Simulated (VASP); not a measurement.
# ZnNi (Pm-3m) in VASP: further runs

The runs below take ZnNi through single point, with PBEsol.

Everything below comes from runs of VASP 6.6.1. Logs are shortened: lines on timing, memory, paths and dates and some standing lists are left out, and cuts for length are marked.

### Step 1. The cell of the first run

It takes space group Pm-3m (No. 221, cubic). The conventional cell has a = 2.908 Å, b = 2.908 Å, c = 2.908 Å, α = 90.00°, β = 90.00°, γ = 90.00°. Zn (site symmetry m-3m) has 8 Ni at 2.52 Å and 6 Zn at 2.91 Å within 3.3 Å. Within 3.3 Å of Ni (site symmetry m-3m) lie 8 Zn at 2.52 Å and 6 Ni at 2.91 Å.

### Step 2. Single point, PBEsol, collinear spin, ferromagnetic start

Input file INCAR:

```
PREC = Accurate
ENCUT = 520
EDIFF = 1E-6
ISMEAR = -1
SIGMA = 0.05
LREAL = False
LASPH = True
NELM = 150
ALGO = Normal
ISIF = 2
LWAVE = False
LCHARG = True
ISPIN = 2
MAGMOM = 0 2
LORBIT = 11
LMAXMIX = 4
GGA = PS
LELF = True
LVHAR = True
NBANDS = 22
```

Input file KPOINTS:

```
Automatic mesh
0
Gamma
  6 6 6
```

Input file POSCAR:

```
ZnNi
1.0
    2.9083000000      0.0000000000      0.0000000000
    0.0000000000      2.9083000000      0.0000000000
    0.0000000000      0.0000000000      2.9083000000
Zn Ni
1 1
Direct
    0.5000000000      0.5000000000      0.5000000000
    0.0000000000      0.0000000000      0.0000000000
```

Potentials or basis: VASP PAW PBE potentials, release 64 (Zn, Ni).

The run is started by

```bash
$ cat potpaw_PBE.64/Zn/POTCAR potpaw_PBE.64/Ni/POTCAR > POTCAR
$ mpirun -np 1 vasp_std > vasp.out
```

OUTCAR:

```text
PREC = Accurate
   ENCUT = 520
   EDIFF = 1E-6
   ISMEAR = -1
   LREAL = False
   LASPH = True
   NELM = 150
   ISIF = 2
   ISPIN = 2
   LORBIT = 11
   GGA = PS

 ion  position               nearest neighbor table
   1  0.500  0.500  0.500-   2 2.52   2 2.52   2 2.52   2 2.52   2 2.52   2 2.52   2 2.52   2 2.52

   2  0.000  0.000  0.000-   1 2.52   1 2.52   1 2.52   1 2.52   1 2.52   1 2.52   1 2.52   1 2.52

  LATTYP: Found a simple cubic cell.
 ALAT       =     2.9083000000

  Lattice vectors:

 A1 = (   2.9083000000,   0.0000000000,   0.0000000000)
 A2 = (   0.0000000000,   2.9083000000,   0.0000000000)
 A3 = (   0.0000000000,   0.0000000000,   2.9083000000)

Analysis of symmetry for initial positions (statically):
=====================================================================
 Subroutine PRICEL returns:
 Original cell was already a primitive cell.

 Routine SETGRP: Setting up the symmetry group for a
 simple cubic supercell.

 Subroutine GETGRP returns: Found 48 space group operations
 (whereof 48 operations were pure point group operations)
 out of a pool of 48 trial point group operations.

The static configuration has the point symmetry O_h .

Analysis of symmetry for dynamics (positions and initial velocities):
=====================================================================
 Subroutine PRICEL returns:
 Original cell was already a primitive cell.

 Routine SETGRP: Setting up the symmetry group for a
 simple cubic supercell.

 Subroutine GETGRP returns: Found 48 space group operations
 (whereof 48 operations were pure point group operations)
 out of a pool of 48 trial point group operations.

The dynamic configuration has the point symmetry O_h .

Analysis of structural, dynamic, and magnetic symmetry:
=====================================================================
 Subroutine PRICEL returns:
 Original cell was already a primitive cell.

 Routine SETGRP: Setting up the symmetry group for a
 simple cubic supercell.

 Subroutine GETGRP returns: Found 48 space group operations
 (whereof 48 operations were pure point group operations)
 out of a pool of 48 trial point group operations.

The overall configuration has the point symmetry O_h .

 Subroutine INISYM returns: Found 48 space group operations
 (whereof 48 operations are pure point group operations),
 and found     1 'primitive' translations
[... 106 lines left out ...]
   EFERMI_NEDOS =   21; number of points for ismear=-14 and -15
   IALGO  =     38    algorithm
   IMIX   =      4    mixing-type and parameters
     AMIX     =   0.40;   BMIX     =  1.00
     AMIX_MAG =   1.60;   BMIX_MAG =  1.00
  volume/ion in A,a.u.               =      12.30        83.00
  Fermi-wavevector in a.u.,A,eV,Ry     =   1.577284  2.980634 33.848905  2.487824
  Thomas-Fermi vector in A             =   2.677989
   LORBIT       =     11    0 simple, 1 ext, 2 COOP (PROOUT), +10 PAW based schemes
   GGA     = PS    functional components
   LHFCALC =     F    Hartree Fock is set to
   AEXX    =    0.0000 exact exchange contribution
   IVDW    =     0    specifies the selected vdW correction
   LEPSILON=     F    determine dielectric tensor
   LRPA    =     F    only Hartree local field effects (RPA)
 spin polarized calculation
  energy-cutoff  :      520.00
  volume of cell :       24.60
 maximum number of plane-waves:       691
 NGX is ok and might be reduce to    24
   NGX = 11   NGY = 11   NGZ = 11

 number of electron      21.9999998 magnetization       0.0007982

 Free energy of the ion-electron system (eV)
  ---------------------------------------------------
  ext. energy  EPLUGINS =         0.00000000
  ---------------------------------------------------
  free energy    TOTEN  =        -8.19147337 eV

  energy without entropy =       -8.17603105  energy(sigma->0) =       -8.18375221

 E-fermi :   5.6341     XC(G=0): -12.7774

 val. band max:        5.5790771583   @ k =   0.5000   0.1667   0.0000
 cond. band min:       5.6604227960   @ k =   0.5000   0.1667   0.1667
 fundamental gap:      0.0813456377
 Fermi energy:         5.6341442002

 spin component 1

 k-point     1 :       0.0000    0.0000    0.0000
  band No.  band energies     occupation
      1      -4.2189      1.00000
      2      -1.7443      1.00000
      3      -1.7443      1.00000
      4      -0.9937      1.00000
      5      -0.9937      1.00000
      6      -0.9937      1.00000
[... 489 lines left out ...]
     21      43.1144      0.00000
     22      43.1329      0.00000
 Fermi energy:         5.6341442002

 spin component 2

 k-point     1 :       0.0000    0.0000    0.0000
  band No.  band energies     occupation
      1      -4.2188      1.00000
      2      -1.7443      1.00000
      3      -1.7443      1.00000
      4      -0.9937      1.00000
      5      -0.9937      1.00000
      6      -0.9937      1.00000
[... 489 lines left out ...]
     21      43.1304      0.00000
     22      43.1331      0.00000

------------------------ aborting loop because EDIFF is reached ----------------------------------------

  FORCE on cell =-STRESS in cart. coord.  units (eV):
  Direction    XX          YY          ZZ          XY          YZ          ZX
  --------------------------------------------------------------------------------------
  -------------------------------------------------------------------------------------
  Total       -1.4333963     -1.4333963     -1.4333963     -0.0000000     -0.0000000      0.0000000
  in kB      -93.3596554    -93.3596554    -93.3596554     -0.0000000     -0.0000000      0.0000000
  external PRESSURE =     -93.3596554 kB  Pullay stress =       0.0000000 kB

 VOLUME and BASIS-vectors are now :
 -----------------------------------------------------------------------------
  energy-cutoff  :      520.00
  volume of cell :       24.60
      direct lattice vectors                 reciprocal lattice vectors
     2.908300000  0.000000000  0.000000000     0.343843482  0.000000000  0.000000000
     0.000000000  2.908300000  0.000000000     0.000000000  0.343843482  0.000000000
     0.000000000  0.000000000  2.908300000     0.000000000  0.000000000  0.343843482

 POSITION                                       TOTAL-FORCE (eV/Angst)
 -----------------------------------------------------------------------------------
      1.45415      1.45415      1.45415         0.000000      0.000000      0.000000
      0.00000      0.00000      0.00000         0.000000      0.000000      0.000000
 -----------------------------------------------------------------------------------
    total drift:                                0.000000      0.000000     -0.000000

  FREE ENERGIE OF THE ION-ELECTRON SYSTEM (eV)
  ---------------------------------------------------
  free  energy   TOTEN  =        -8.1914733708 eV

  energy  without entropy=       -8.1760310510  energy(sigma->0) =       -8.18375221

 total charge

# of ion       s       p       d       tot
------------------------------------------
    1        0.603   0.537   9.745  10.885
    2        0.414   0.408   8.425   9.247
--------------------------------------------------
tot          1.017   0.945  18.170  20.132

 magnetization (x)

# of ion       s       p       d       tot
------------------------------------------
    1       -0.000   0.000  -0.000  -0.000
    2        0.000   0.000   0.001   0.001
--------------------------------------------------
tot          0.000   0.000   0.001   0.001
```

It took 68 s on 1 thread of Intel Xeon 8259CL, shared host; peak memory 0.15 GiB.

What came out:

| Property | Result |
| --- | --- |
| Free energy | -8.1915 eV |
| Pressure | -9.3 GPa |
| Band gap on the k mesh | zero (filled and empty bands overlap) |
| Net moment | 0.00 μB per cell |
| Valence electrons inside the program's atomic spheres | Zn 10.88; Ni 9.25 |

Caveat: the k points lie up to 0.36 Å⁻¹ apart, too coarse for converged energies and pressures of a metal; the moments typed at the start vanished in this run; the PAW data sets were made with another functional, which shifts forces and pressure a little.

### Step 3. Single point, PBEsol, collinear spin, ferromagnetic start

Input file INCAR:

```
ALGO = Normal ; EDIFF = 1E-6
ENCUT = 520 ; GGA = PS
ISIF = 2 ; ISMEAR = -1
ISPIN = 2 ; LASPH = True
LCHARG = True ; LELF = True
LMAXMIX = 4 ; LORBIT = 11
LREAL = False ; LVHAR = True
LWAVE = False ; MAGMOM = 0 2
NBANDS = 22 ; NELM = 150
PREC = Accurate ; SIGMA = 0.05
```

Input file KPOINTS:

```
k-points
0
Gamma
  8 8 8
```

POSCAR is that of step 2.

Potentials or basis: VASP PAW PBE potentials, release 64 (Zn, Ni).

The run is started by

```bash
$ cat potpaw_PBE.64/Zn/POTCAR potpaw_PBE.64/Ni/POTCAR > POTCAR
$ mpirun -np 1 vasp_std > vasp.out
```

Wall time 65 s (1 thread of Intel Xeon 8259CL, shared host); peak memory 0.17 GiB.

The run converged. Its results:

```
Free energy                                           : -8.2007 eV
Pressure                                              : -9.5 GPa
Band gap on the k mesh                                : zero (filled and empty bands overlap)
Net moment                                            : 0.00 μB per cell
Valence electrons inside the program's atomic spheres : Zn 10.88; Ni 9.25
```

Levels at points of the mesh, in eV from the Fermi level:
Spin up:
```tsv
k point	band 7	band 8	band 9	band 10	band 11	band 12	band 13	band 14	band 15	band 16
(0.00, 0.00, 0.00)	-2.04	-2.04	-0.83	-0.83	-0.83	7.16	7.16	7.16	12.55	12.55
(0.50, 0.00, 0.00)	-4.60	-2.14	-1.57	-1.57	-0.91	-0.09	12.91	12.91	13.75	13.75
(0.50, 0.50, 0.00)	-1.82	-1.27	-1.27	-1.07	-1.07	-0.54	3.37	3.72	14.82	16.58
(0.50, 0.50, 0.50)	-3.04	-3.04	-0.52	-0.52	4.61	5.36	5.36	5.36	5.89	5.89
```
Spin down:
| k point | band 9 | band 10 | band 11 | band 12 | band 13 | band 14 |
| --- | --- | --- | --- | --- | --- | --- |
| (0.00, 0.00, 0.00) | -0.83 | -0.83 | -0.83 | 7.16 | 7.16 | 7.16 |
| (0.50, 0.00, 0.00) | -1.57 | -1.57 | -0.90 | -0.09 | 12.91 | 12.91 |
| (0.50, 0.50, 0.00) | -1.27 | -1.07 | -1.07 | -0.54 | 3.37 | 3.72 |
| (0.50, 0.50, 0.50) | -0.51 | -0.51 | 4.61 | 5.36 | 5.36 | 5.36 |

Caveat: the cell stands under tension; the moments typed at the start vanished in this run; the PAW data sets were made with another functional, which shifts forces and pressure a little.

The gap in the log of VASP goes by the Fermi energy; the results here count the filled bands.